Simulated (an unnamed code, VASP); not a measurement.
# ZrO2 in two plane-wave programs, part 2 of 3

One calculation is typed for both programs; each brings its own data sets. How far apart do they land? The cell is taken from a series of runs on this material, whose earlier steps may have relaxed, scaled, displaced or heated it; both programs get it as it stands.

VASP 6.6.1 and the unnamed code.

So far: Set-up; VASP: zone-centre phonons, PBEsol.

## 2. VASP: zone-centre phonons, PBEsol (continued)

Level of this step: PBEsol; plane waves and PAW (Zr_sv, O) (VASP).

From OUTCAR (step 2):

```text
ion  position               nearest neighbor table
   1  0.000  0.000  0.000-   3 2.10   6 2.10   5 2.10   4 2.10   4 2.10   5 2.10   2 3.79   2 3.79
                             2 3.79   2 3.79   2 3.79   2 3.79   2 3.79   2 3.79
   2  0.500  0.500  0.500-   4 2.10   5 2.10   3 2.10   6 2.10   3 2.10   6 2.10   1 3.79   1 3.79
                             1 3.79   1 3.79   1 3.79   1 3.79   1 3.79   1 3.79
   3  0.694  0.306  0.000-   1 2.10   2 2.10   2 2.10
   4  0.194  0.194  0.500-   2 2.10   1 2.10   1 2.10
   5  0.806  0.806  0.500-   2 2.10   1 2.10   1 2.10
   6  0.306  0.694  0.000-   1 2.10   2 2.10   2 2.10

  LATTYP: Found a simple tetragonal cell.
 ALAT       =     4.8514280987
 C/A-ratio  =     0.6679056322

 Subroutine GETGRP returns: Found 16 space group operations
 (whereof  8 operations were pure point group operations)

The static configuration has the point symmetry D_2h.
 The point group associated with its full space group is D_4h.

 Found     24 irreducible k-points:

   k-points           NKPTS =     24   k-points in BZ     NKDIM =     24   number of bands    NBANDS=     30

   dimension x,y,z NGX =    40 NGY =   40 NGZ =   28
   dimension x,y,z NGXF=    80 NGYF=   80 NGZF=   56

   ENCUT  =  600.0 eV  44.10 Ry    6.64 a.u.   9.69  9.69  6.47*2*pi/ulx,y,z

   NELECT =      48.0000    total number of electrons

 k-points in reciprocal lattice and weights: Automatic mesh
   0.00000000  0.00000000  0.00000000       0.010
   0.25000000  0.00000000  0.00000000       0.042
   0.50000000  0.00000000  0.00000000       0.021
   0.25000000  0.25000000  0.00000000       0.042
   0.50000000  0.25000000  0.00000000       0.042
   0.50000000  0.50000000  0.00000000       0.010
   0.00000000  0.00000000  0.16666667       0.021
   0.25000000  0.00000000  0.16666667       0.083
   0.50000000  0.00000000  0.16666667       0.042
[...]
0.50000000  0.25000000  0.50000000       0.042
   0.50000000  0.50000000  0.50000000       0.010

 average (electrostatic) potential at core
       1 -77.3499       2 -77.3499       3 -68.6256       4 -68.6256       5 -68.6256
       6 -68.6256

  Total        0.0787010      0.0787010      0.1900956     -0.0000000      0.0000000      0.0000000
  in kB        1.6533577      1.6533577      3.9935462     -0.0000000      0.0000000      0.0000000
  external PRESSURE =       2.4334205 kB  Pullay stress =       0.0000000 kB

  energy-cutoff  :      600.00
  volume of cell :       76.26
      direct lattice vectors                 reciprocal lattice vectors
     4.851428099  0.000000000  0.000000000     0.206124873  0.000000000  0.000000000
     0.000000000  4.851428099  0.000000000     0.000000000  0.206124873  0.000000000
[...]
2     1.45932    -2.78255     0.00000
    3     0.00000     0.00000    -3.26198

 Eigenvectors and eigenvalues of the dynamical matrix
 ----------------------------------------------------

   1 f  =   23.072264 THz   144.967309 2PiTHz  769.607879 cm-1    95.419173 meV
             X         Y         Z           dx          dy          dz
      0.000000  0.000000  0.000000     0.000000    0.000000    0.000000
      2.425714  2.425714  1.620148    -0.000000    0.000000   -0.000000
      3.368272  1.483156  0.000000     0.353553   -0.353553    0.000000
      0.942558  0.942558  1.620148    -0.353553   -0.353553   -0.000000
      3.908870  3.908870  1.620148     0.353553    0.353553   -0.000000
      1.483156  3.368272  0.000000    -0.353553    0.353553   -0.000000

   2 f  =   17.759390 THz   111.585538 2PiTHz  592.389482 cm-1    73.446902 meV
             X         Y         Z           dx          dy          dz
      0.000000  0.000000  0.000000     0.000000    0.000000    0.000000
      2.425714  2.425714  1.620148    -0.000000    0.000000   -0.000000
      3.368272  1.483156  0.000000    -0.353553    0.353553   -0.000000
      0.942558  0.942558  1.620148    -0.353553   -0.353553    0.000000
      3.908870  3.908870  1.620148     0.353553    0.353553   -0.000000
      1.483156  3.368272  0.000000     0.353553   -0.353553   -0.000000

   3 f  =   13.730855 THz    86.273507 2PiTHz  458.012026 cm-1    56.786228 meV
             X         Y         Z           dx          dy          dz
      0.000000  0.000000  0.000000     0.000000    0.000000    0.000000
      2.425714  2.425714  1.620148    -0.000000    0.000000   -0.000000
      3.368272  1.483156  0.000000     0.000000   -0.000000   -0.707107
      0.942558  0.942558  1.620148    -0.000000   -0.000000   -0.000054
      3.908870  3.908870  1.620148    -0.000000   -0.000000    0.000054
      1.483156  3.368272  0.000000     0.000000   -0.000000    0.707107

   4 f  =   13.730855 THz    86.273507 2PiTHz  458.012026 cm-1    56.786228 meV
             X         Y         Z           dx          dy          dz
      0.000000  0.000000  0.000000     0.000000    0.000000   -0.000000
      2.425714  2.425714  1.620148    -0.000000    0.000000    0.000000
      3.368272  1.483156  0.000000     0.000000   -0.000000   -0.000054
      0.942558  0.942558  1.620148    -0.000000   -0.000000    0.707107
      3.908870  3.908870  1.620148    -0.000000   -0.000000   -0.707107
      1.483156  3.368272  0.000000     0.000000    0.000000    0.000054

   5 f  =   13.068328 THz    82.110724 2PiTHz  435.912485 cm-1    54.046236 meV
             X         Y         Z           dx          dy          dz
      0.000000  0.000000  0.000000    -0.089217   -0.116788    0.000000
      2.425714  2.425714  1.620148    -0.182703    0.197636    0.000000
      3.368272  1.483156  0.000000     0.289138   -0.474573   -0.000000
      0.942558  0.942558  1.620148     0.035646    0.378007    0.000000
      3.908870  3.908870  1.620148     0.035646    0.378007    0.000000
      1.483156  3.368272  0.000000     0.289138   -0.474573   -0.000000

   6 f  =   13.068328 THz    82.110724 2PiTHz  435.912485 cm-1    54.046236 meV
             X         Y         Z           dx          dy          dz
      0.000000  0.000000  0.000000     0.197636    0.182703    0.000000
      2.425714  2.425714  1.620148    -0.116788    0.089217    0.000000
      3.368272  1.483156  0.000000     0.378007   -0.035646    0.000000
      0.942558  0.942558  1.620148    -0.474573   -0.289138   -0.000000
      3.908870  3.908870  1.620148    -0.474573   -0.289138    0.000000
      1.483156  3.368272  0.000000     0.378007   -0.035646   -0.000000

   7 f  =   12.028142 THz    75.575046 2PiTHz  401.215637 cm-1    49.744377 meV
             X         Y         Z           dx          dy          dz
      0.000000  0.000000  0.000000     0.000000   -0.000000    0.156947
      2.425714  2.425714  1.620148    -0.000000    0.000000   -0.156947
      3.368272  1.483156  0.000000    -0.000000   -0.000000    0.487528
      0.942558  0.942558  1.620148    -0.000000    0.000000   -0.487528
      3.908870  3.908870  1.620148    -0.000000    0.000000   -0.487528
      1.483156  3.368272  0.000000     0.000000   -0.000000    0.487528

   8 f  =   10.970039 THz    68.926789 2PiTHz  365.921119 cm-1    45.368416 meV
             X         Y         Z           dx          dy          dz
      0.000000  0.000000  0.000000     0.000000    0.000000   -0.000000
      2.425714  2.425714  1.620148    -0.000000   -0.000000    0.000000
      3.368272  1.483156  0.000000    -0.353553   -0.353553   -0.000000
      0.942558  0.942558  1.620148     0.353553   -0.353553   -0.000000
      3.908870  3.908870  1.620148    -0.353553    0.353553    0.000000
      1.483156  3.368272  0.000000     0.353553    0.353553   -0.000000

   9 f  =    8.639372 THz    54.282776 2PiTHz  288.178437 cm-1    35.729556 meV
             X         Y         Z           dx          dy          dz
      0.000000  0.000000  0.000000    -0.254996    0.665768    0.000000
      2.425714  2.425714  1.620148     0.176879   -0.639930    0.000000
      3.368272  1.483156  0.000000     0.079024   -0.111785   -0.000000
      0.942558  0.942558  1.620148     0.015407    0.080551   -0.000000
      3.908870  3.908870  1.620148     0.015407    0.080551   -0.000000
      1.483156  3.368272  0.000000     0.079024   -0.111785   -0.000000

  10 f  =    8.639372 THz    54.282776 2PiTHz  288.178437 cm-1    35.729556 meV
             X         Y         Z           dx          dy          dz
      0.000000  0.000000  0.000000     0.639930    0.176879   -0.000000
      2.425714  2.425714  1.620148    -0.665768   -0.254996   -0.000000
      3.368272  1.483156  0.000000    -0.080551    0.015407    0.000000
      0.942558  0.942558  1.620148     0.111785    0.079024    0.000000
      3.908870  3.908870  1.620148     0.111785    0.079024    0.000000
      1.483156  3.368272  0.000000    -0.080551    0.015407    0.000000

  11 f  =    8.189027 THz    51.453176 2PiTHz  273.156550 cm-1    33.867081 meV
             X         Y         Z           dx          dy          dz
      0.000000  0.000000  0.000000    -0.000000    0.000000   -0.360767
      2.425714  2.425714  1.620148     0.000000   -0.000000   -0.360767
      3.368272  1.483156  0.000000    -0.000000   -0.000000    0.430027
      0.942558  0.942558  1.620148    -0.000000   -0.000000    0.430027
      3.908870  3.908870  1.620148    -0.000000    0.000000    0.430027
      1.483156  3.368272  0.000000    -0.000000   -0.000000    0.430027

  12 f  =    5.884878 THz    36.975779 2PiTHz  196.298401 cm-1    24.337889 meV
             X         Y         Z           dx          dy          dz
      0.000000  0.000000  0.000000     0.328047    0.038066    0.000000
      2.425714  2.425714  1.620148     0.325886    0.006004   -0.000000
      3.368272  1.483156  0.000000    -0.405595   -0.230764   -0.000000
      0.942558  0.942558  1.620148    -0.378051    0.177953   -0.000000
      3.908870  3.908870  1.620148    -0.378051    0.177953   -0.000000
      1.483156  3.368272  0.000000    -0.405595   -0.230764   -0.000000

  13 f  =    5.884878 THz    36.975779 2PiTHz  196.298401 cm-1    24.337889 meV
             X         Y         Z           dx          dy          dz
      0.000000  0.000000  0.000000    -0.006004    0.325886   -0.000000
      2.425714  2.425714  1.620148    -0.038066    0.328047    0.000000
      3.368272  1.483156  0.000000    -0.177953   -0.378051   -0.000000
      0.942558  0.942558  1.620148     0.230764   -0.405595   -0.000000
      3.908870  3.908870  1.620148     0.230764   -0.405595    0.000000
      1.483156  3.368272  0.000000    -0.177953   -0.378051    0.000000
    [... 43 further lines ...]
      3.908870  3.908870  1.620148    -0.195846   -0.162329    0.000000
      1.483156  3.368272  0.000000    -0.195579   -0.162008    0.000000

 MACROSCOPIC STATIC DIELECTRIC TENSOR IONIC CONTRIBUTION
 ------------------------------------------------------
          30.004007    -0.000000    -0.000000
          -0.000000    30.004007    -0.000000
          -0.000000    -0.000000    31.031410
 ------------------------------------------------------

 ELASTIC MODULI CONTR FROM IONIC RELAXATION (kBar)
 Direction    XX          YY          ZZ          XY          YZ          ZX
 --------------------------------------------------------------------------------
 XX         -40.3878     37.0782    -21.0000      0.0000     -0.0000     -0.0000
 YY          37.0782    -40.3878    -21.0000     -0.0000      0.0000      0.0000
 ZZ         -21.0000    -21.0000   -266.4976      0.0000     -0.0000     -0.0000
 XY           0.0000     -0.0000      0.0000    -32.4020     -0.0000      0.0000
 YZ          -0.0000      0.0000     -0.0000     -0.0000   -395.2185      0.0000
 ZX          -0.0000      0.0000     -0.0000      0.0000      0.0000   -320.1371
 --------------------------------------------------------------------------------

 PIEZOELECTRIC TENSOR IONIC CONTR  for field in x, y, z        (C/m^2)
          XX          YY          ZZ          XY          YZ          ZX
  --------------------------------------------------------------------------------
  x    -0.00000     0.00000    -0.00000     0.00000    -0.00000    -0.00000
  y    -0.00000     0.00000     0.00000    -0.00000     0.00000    -0.00000
  z     0.00000    -0.00000    -0.00000    -0.00000    -0.00000     0.00000
```

[end of part 2 of 3]

[Lines on the potential files, build, host, timing and source positions are cut from VASP's logs without a mark.]

[Logs are printed without paths, hosts, clocks, repeated set-up lines and the standing remarks that a program may print on its own settings, such as how far it seeks lower states.]

[Hosts, paths, dates, database ids (printed as entryN), source tags and the programs' standing remarks are cut or masked in the printed files.]

[VASP runs that did not converge can be left out without a line of their own.]
